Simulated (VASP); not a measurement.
# ZrPbO3 (Pm-3m) in VASP: notebook

ZrPbO3 is run at these levels: r2SCAN; tasks: single point, relaxation of cell and atoms.

Everything below comes from runs of VASP 6.6.1. Logs are shortened: lines on timing, memory, paths and dates and some standing lists are left out, and cuts for length are marked.

## 1. The cell of the first run

The structure is cubic, space group Pm-3m (No. 221). The conventional cell has a = 4.160 Å, b = 4.160 Å, c = 4.160 Å, α = 90.00°, β = 90.00°, γ = 90.00°. Within 2.8 Å of Zr (site symmetry m-3m) lie 6 O at 2.08 Å. Within 3.9 Å of Pb (site symmetry m-3m) lie 12 O at 2.94 Å and 8 Zr at 3.60 Å. O (site symmetry 4/mmm) has 2 Zr at 2.08 Å within 2.8 Å.

## 2. Single point, r2SCAN

Input file POSCAR:

```
ZrPbO3
1.0
    4.1595621583      0.0000000000      0.0000000000
    0.0000000000      4.1595621583      0.0000000000
    0.0000000000      0.0000000000      4.1595621583
Zr Pb O
1 1 3
Direct
    0.0000000000      0.0000000000      0.0000000000
    0.5000000000      0.5000000000      0.5000000000
    0.5000000000      0.0000000000      0.0000000000
    0.0000000000      0.0000000000      0.5000000000
    0.0000000000      0.5000000000      0.0000000000
```

Input file INCAR.step1:

```
SYSTEM = ZrPbO3
ALGO = Normal ; EDIFF = 1E-4
ENCUT = 520 ; GGA = PE
ISMEAR = 1 ; LASPH = .TRUE.
LCHARG = .FALSE. ; LREAL = .FALSE.
LWAVE = .TRUE. ; NBANDS = 30
NELM = 100 ; PREC = Accurate
SIGMA = 0.05
```

Input file INCAR.step2:

```
SYSTEM = ZrPbO3
ALGO = Normal ; EDIFF = 1E-7
ENCUT = 520 ; ISIF = 2
ISMEAR = 1 ; ISTART = 1
LASPH = .TRUE. ; LCHARG = .FALSE.
LMIXTAU = .TRUE. ; LREAL = .FALSE.
LWAVE = .FALSE. ; METAGGA = R2SCAN
NBANDS = 30 ; NELM = 100
PREC = Accurate ; SIGMA = 0.05
```

Input file KPOINTS:

```
k-points
0
G
  5 5 5
  0 0 0
```

Potentials or basis: VASP PAW PBE potentials, release 64 (Zr_sv, Pb_d, O).

Launch:

```console
$ cat potpaw_PBE.64/Zr_sv/POTCAR potpaw_PBE.64/Pb_d/POTCAR potpaw_PBE.64/O/POTCAR > POTCAR
$ cp INCAR.step1 INCAR
$ mpirun -np 1 vasp_std > vasp.out
$ cp INCAR.step2 INCAR
$ mpirun -np 1 vasp_std > vasp.out
```

OUTCAR:

```text
SYSTEM = ZrPbO3
   EDIFF = 1E-7
   ENCUT = 520
   ISIF = 2
   ISMEAR = 1
   ISTART = 1
   LASPH = .TRUE.
   LREAL = .FALSE.
   METAGGA = R2SCAN
   NELM = 100
   PREC = Accurate

 ion  position               nearest neighbor table
   1  0.000  0.000  0.000-   3 2.08   4 2.08   5 2.08   4 2.08   5 2.08   3 2.08   2 3.60   2 3.60
                             2 3.60   2 3.60   2 3.60   2 3.60   2 3.60   2 3.60
   2  0.500  0.500  0.500-   3 2.94   4 2.94   5 2.94   3 2.94   5 2.94   3 2.94   4 2.94   3 2.94
                             4 2.94   5 2.94   5 2.94   4 2.94   1 3.60   1 3.60   1 3.60   1 3.60
   3  0.500  0.000  0.000-   1 2.08   1 2.08   2 2.94   2 2.94   2 2.94   2 2.94
   4  0.000  0.000  0.500-   1 2.08   1 2.08   2 2.94   2 2.94   2 2.94   2 2.94
   5  0.000  0.500  0.000-   1 2.08   1 2.08   2 2.94   2 2.94   2 2.94   2 2.94

  LATTYP: Found a simple cubic cell.
 ALAT       =     4.1595621583

  Lattice vectors:

 A1 = (   4.1595621583,   0.0000000000,   0.0000000000)
 A2 = (   0.0000000000,   4.1595621583,   0.0000000000)
 A3 = (   0.0000000000,   0.0000000000,   4.1595621583)

Analysis of symmetry for initial positions (statically):
=====================================================================
 Subroutine PRICEL returns:
 Original cell was already a primitive cell.

 Routine SETGRP: Setting up the symmetry group for a
 simple cubic supercell.

 Subroutine GETGRP returns: Found 48 space group operations
 (whereof 48 operations were pure point group operations)
 out of a pool of 48 trial point group operations.

The static configuration has the point symmetry O_h .

Analysis of symmetry for dynamics (positions and initial velocities):
=====================================================================
 Subroutine PRICEL returns:
 Original cell was already a primitive cell.

 Routine SETGRP: Setting up the symmetry group for a
 simple cubic supercell.

 Subroutine GETGRP returns: Found 48 space group operations
 (whereof 48 operations were pure point group operations)
 out of a pool of 48 trial point group operations.

The dynamic configuration has the point symmetry O_h .

 Subroutine INISYM returns: Found 48 space group operations
 (whereof 48 operations are pure point group operations),
 and found     1 'primitive' translations
[... 83 lines left out ...]
   LASPH  =      T    aspherical Exc in radial PAW
   ENCUT  =  520.0 eV  38.22 Ry    6.18 a.u.   7.73  7.73  7.73*2*pi/ulx,y,z
   NELM   =    100;   NELMIN=  2; NELMDL=  0     # of ELM steps
   EDIFF  = 0.1E-06   stopping-criterion for ELM
   LREAL  =      F    real-space projection
   EDIFFG = 0.1E-05   stopping-criterion for IOM
   NSW    =      0    number of steps for IOM
   IBRION =     -1    ionic relax: 0-MD 1-quasi-New 2-CG
   NFREE  =      0    steps in history (QN), initial steepest desc. (CG)
   ISIF   =      2    stress and relaxation
   ISYM   =      2    0-nonsym 1-usesym 2-fastsym
   POTIM  = 0.5000    time-step for ionic-motion
   TEBEG  =    0.0;   TEEND  =   0.0 temperature during run
   PSTRESS=    0.0 pullay stress
   NELECT =      44.0000    total number of electrons
   NUPDOWN=      -1.0000    fix difference up-down
   EMIN   =  10.00;   EMAX   =-10.00  energy-range for DOS
   EFERMI =   0.00;   METHOD = LEGACY
   ISMEAR =     1;   SIGMA  =   0.05  broadening in eV -4-tet -1-fermi 0-gaus
   EFERMI_NEDOS =   21; number of points for ismear=-14 and -15
   IALGO  =     38    algorithm
   IMIX   =      4    mixing-type and parameters
     AMIX     =   0.40;   BMIX     =  1.00
     AMIX_MAG =   1.60;   BMIX_MAG =  1.00
  volume/ion in A,a.u.               =      14.39        97.13
  Fermi-wavevector in a.u.,A,eV,Ry     =   1.389456  2.625691 26.267241  1.930588
  Thomas-Fermi vector in A             =   2.513485
   LORBIT       =      0    0 simple, 1 ext, 2 COOP (PROOUT), +10 PAW based schemes
   METAGGA = R2SCAN    functional components
   LHFCALC =     F    Hartree Fock is set to
   AEXX    =    0.0000 exact exchange contribution
   IVDW    =     0    specifies the selected vdW correction
   LEPSILON=     F    determine dielectric tensor
   LRPA    =     F    only Hartree local field effects (RPA)
 non-spin polarized calculation
 Methfessel and Paxton  Order N= 1 SIGMA  =   0.05
  energy-cutoff  :      520.00
  volume of cell :       71.97
 maximum number of plane-waves:      1951
 NGX is ok and might be reduce to    32
   NGX = 15   NGY = 15   NGZ = 15

 number of electron      44.0000004 magnetization

 Free energy of the ion-electron system (eV)
  ---------------------------------------------------
  ext. energy  EPLUGINS =         0.00000000
  ---------------------------------------------------
  free energy    TOTEN  =      -110.35942471 eV

  energy without entropy =     -110.36101800  energy(sigma->0) =     -110.35995581

 E-fermi :   5.0269     XC(G=0): -11.5809

 val. band max:        5.0017480783   @ k =   0.4000   0.4000   0.4000
 cond. band min:       8.3638515042   @ k =   0.4000   0.0000   0.0000
 fundamental gap:      3.3621034259
 Fermi energy:         5.0268659986

 k-point     1 :       0.0000    0.0000    0.0000
  band No.  band energies     occupation
      1     -43.3128      2.00000
      2     -20.7701      2.00000
      3     -20.7701      2.00000
      4     -20.7701      2.00000
      5     -12.6029      2.00000
      6     -12.1850      2.00000
[... 319 lines left out ...]
     29      17.0627      0.00000
     30      17.0627      0.00000

------------------------ aborting loop because EDIFF is reached ----------------------------------------

  FORCE on cell =-STRESS in cart. coord.  units (eV):
  Direction    XX          YY          ZZ          XY          YZ          ZX
  --------------------------------------------------------------------------------------
  -------------------------------------------------------------------------------------
  Total        0.1052951      0.1052951      0.1052951     -0.0000000      0.0000000     -0.0000000
  in kB        2.3440985      2.3440985      2.3440985     -0.0000000      0.0000000     -0.0000000
  external PRESSURE =       2.3440985 kB  Pullay stress =       0.0000000 kB

 VOLUME and BASIS-vectors are now :
 -----------------------------------------------------------------------------
  energy-cutoff  :      520.00
  volume of cell :       71.97
      direct lattice vectors                 reciprocal lattice vectors
     4.159562158  0.000000000  0.000000000     0.240409919  0.000000000  0.000000000
     0.000000000  4.159562158  0.000000000     0.000000000  0.240409919  0.000000000
     0.000000000  0.000000000  4.159562158     0.000000000  0.000000000  0.240409919

 POSITION                                       TOTAL-FORCE (eV/Angst)
 -----------------------------------------------------------------------------------
      0.00000      0.00000      0.00000         0.000000      0.000000      0.000000
      2.07978      2.07978      2.07978         0.000000      0.000000      0.000000
      2.07978      0.00000      0.00000         0.000000      0.000000      0.000000
      0.00000      0.00000      2.07978         0.000000      0.000000      0.000000
      0.00000      2.07978      0.00000         0.000000      0.000000      0.000000
 -----------------------------------------------------------------------------------
    total drift:                                0.000000      0.000000     -0.000000

  FREE ENERGIE OF THE ION-ELECTRON SYSTEM (eV)
  ---------------------------------------------------
  free  energy   TOTEN  =      -110.3594247106 eV

  energy  without entropy=     -110.3610180030  energy(sigma->0) =     -110.35995581
```

OUTCAR.step1:

```text
SYSTEM = ZrPbO3
   EDIFF = 1E-4
   ENCUT = 520
   GGA = PE
   ISMEAR = 1
[... 548 lines left out ...]
      2.07978      2.07978      2.07978         0.000000      0.000000      0.000000
      2.07978      0.00000      0.00000         0.000000      0.000000      0.000000
      0.00000      0.00000      2.07978         0.000000      0.000000      0.000000
      0.00000      2.07978      0.00000         0.000000      0.000000      0.000000
 -----------------------------------------------------------------------------------
    total drift:                                0.000000      0.000000     -0.000000

  FREE ENERGIE OF THE ION-ELECTRON SYSTEM (eV)
  ---------------------------------------------------
  free  energy   TOTEN  =       -39.1782883585 eV

  energy  without entropy=      -39.1798836618  energy(sigma->0) =      -39.17882013
```

OSZICAR.step1:

```text
N       E                     dE             d eps       ncg     rms          rms(c)
DAV:   1     0.538907613559E+03    0.53891E+03   -0.23274E+04   600   0.168E+03
DAV:   2     0.138560184839E+02   -0.52505E+03   -0.49316E+03   662   0.475E+02
DAV:   3    -0.445576965818E+02   -0.58414E+02   -0.56999E+02   762   0.164E+02
DAV:   4    -0.476743236399E+02   -0.31166E+01   -0.31103E+01  1004   0.344E+01
DAV:   5    -0.477363292840E+02   -0.62006E-01   -0.62191E-01   832   0.391E+00    0.297E+01
DAV:   6    -0.394337288880E+02    0.83026E+01   -0.40308E+01   770   0.408E+01    0.112E+01
DAV:   7    -0.392420254779E+02    0.19170E+00   -0.29170E+00   768   0.105E+01    0.920E+00
DAV:   8    -0.392080642624E+02    0.33961E-01   -0.68331E-01   830   0.815E+00    0.469E+00
DAV:   9    -0.391771974149E+02    0.30867E-01   -0.12647E-01   812   0.274E+00    0.419E-01
DAV:  10    -0.391793754313E+02   -0.21780E-02   -0.14350E-02   772   0.141E+00    0.873E-01
DAV:  11    -0.391782604820E+02    0.11149E-02   -0.35928E-03   746   0.817E-01    0.438E-02
DAV:  12    -0.391782883585E+02   -0.27877E-04   -0.27519E-04   742   0.103E-01
   1 F= -.39178288E+02 E0= -.39178820E+02  d E =0.159530E-02
```

It took 33 s on 1 thread of Intel Xeon 6975P-C (Granite Rapids), shared host; peak memory 0.19 GiB.

Results:

```yaml
Free_energy: -110.3594 eV
Pressure: 0.2 GPa
Band_gap_on_the_k_mesh: 3.36 eV, indirect (least direct gap 3.54 eV)
```

Levels at points of the mesh, in eV from the valence-band top:
| k point | band 18 | band 19 | band 20 | band 21 | band 22 | band 23 | band 24 | band 25 | band 26 | band 27 |
| --- | --- | --- | --- | --- | --- | --- | --- | --- | --- | --- |
| (0.00, 0.00, 0.00) | -0.90 | -0.90 | -0.32 | -0.32 | -0.32 | 4.36 | 4.36 | 4.36 | 7.07 | 7.07 |

Caveat: the PAW data sets were made with another functional, which shifts forces and pressure a little; spin-orbit coupling is left out, which moves the levels of the heavy elements. A k mesh can miss the band edges.

## 3. Relaxation of cell and atoms, r2SCAN

This run uses another cell than the first one, of 14.91 Å³/atom, 1.036 times its volume.

Changes to POSCAR since step 2:

```diff
@@ -2,5 +2,5 @@
 1.0
-    4.1595621583      0.0000000000      0.0000000000
-    0.0000000000      4.1595621583      0.0000000000
-    0.0000000000      0.0000000000      4.1595621583
+    4.2089330000      0.0000000000      0.0000000000
+    0.0000000000      4.2089330000      0.0000000000
+    0.0000000000      0.0000000000      4.2089330000
 Zr Pb O
```

Input file INCAR.step1:

```
PREC     = Accurate       # precision mode
ENCUT    = 600            # plane-wave cutoff, eV
ISMEAR   = 1              # smearing method
SIGMA    = 0.05           # smearing width, eV
LREAL    = False          # projectors in reciprocal space
LASPH    = True           # aspherical terms in the spheres
NELM     = 60             # most SCF steps
GGA      = PE             # functional
ALGO     = Normal         # electronic algorithm
EDIFF    = 1E-4           # SCF threshold, eV
LWAVE    = True           # write WAVECAR
LCHARG   = False          # write CHGCAR
```

Input file INCAR.step2:

```
PREC     = Accurate       # precision mode
ENCUT    = 600            # plane-wave cutoff, eV
EDIFF    = 1E-7           # SCF threshold, eV
ISMEAR   = 1              # smearing method
SIGMA    = 0.05           # smearing width, eV
LREAL    = False          # projectors in reciprocal space
LASPH    = True           # aspherical terms in the spheres
NELM     = 60             # most SCF steps
ALGO     = Normal         # electronic algorithm
ISIF     = 3              # what is computed and relaxed
LWAVE    = False          # write WAVECAR
LCHARG   = False          # write CHGCAR
METAGGA  = R2SCAN         # meta-GGA
LMIXTAU  = True         
IBRION   = 2              # ionic algorithm
NSW      = 60             # ionic steps
EDIFFG   = -0.01          # ionic threshold
ISTART   = 1
```

Input file KPOINTS:

```
regular mesh
0
Gamma
  5 5 5
```

Potentials or basis: VASP PAW PBE potentials, release 64 (Zr_sv, Pb_d, O).

Launch:

```console
$ cat potpaw_PBE.64/Zr_sv/POTCAR potpaw_PBE.64/Pb_d/POTCAR potpaw_PBE.64/O/POTCAR > POTCAR
$ cp INCAR.step1 INCAR
$ mpirun -np 1 vasp_std > vasp.out
$ cp INCAR.step2 INCAR
$ mpirun -np 1 vasp_std > vasp.out
```

It took 3.2 min on 1 thread of Intel Xeon 6975P-C (Granite Rapids), shared host; peak memory 0.24 GiB.

It converged, with:

```yaml
Free_energy: -110.3720 eV
Relaxed_volume: 14.41 Å³/atom
Relaxed_cell: a = 4.161 Å, b = 4.161 Å, c = 4.161 Å, α = 90.00°, β = 90.00°, γ = 90.00°
Space_group_after_relaxing_to_0.05_Å: Pm-3m (No. 221)
Energy_gained_by_relaxing: 9.1 meV/atom
Ionic_steps: 3
Pressure_after_relaxing: -0.1 GPa
Band_gap_on_the_k_mesh: 3.36 eV, indirect (least direct gap 3.54 eV)
```

The path:
| step | energy change (eV) | largest force (eV/Å) | pressure (GPa) | volume (Å³) |
| --- | --- | --- | --- | --- |
| 1 | 0.0000 | 0.0000 | -5.52 | 74.56 |
| 2 | 0.0194 | 0.0000 | 7.55 | 69.15 |
| 3 | -0.0455 | 0.0000 | -0.05 | 72.03 |

Final structure:
```xyz
5
Lattice="4.1607 0.0000 0.0000 0.0000 4.1607 0.0000 0.0000 0.0000 4.1607" Properties=species:S:1:pos:R:3 pbc="T T T"
Zr    0.0000    0.0000    0.0000
Pb    2.0803    2.0803    2.0803
O     2.0803    0.0000    0.0000
O     0.0000    0.0000    2.0803
O     0.0000    2.0803    0.0000
```

Levels at points of the mesh, in eV from the valence-band top:
```
           k point  band 20  band 21  band 22  band 23  band 24  band 25
(0.00, 0.00, 0.00)    -0.33    -0.33    -0.33     4.36     4.36     4.36
```

Caveat: the PAW data sets were made with another functional, which shifts forces and pressure a little; spin-orbit coupling is left out, which moves the levels of the heavy elements. A k mesh can miss the band edges.
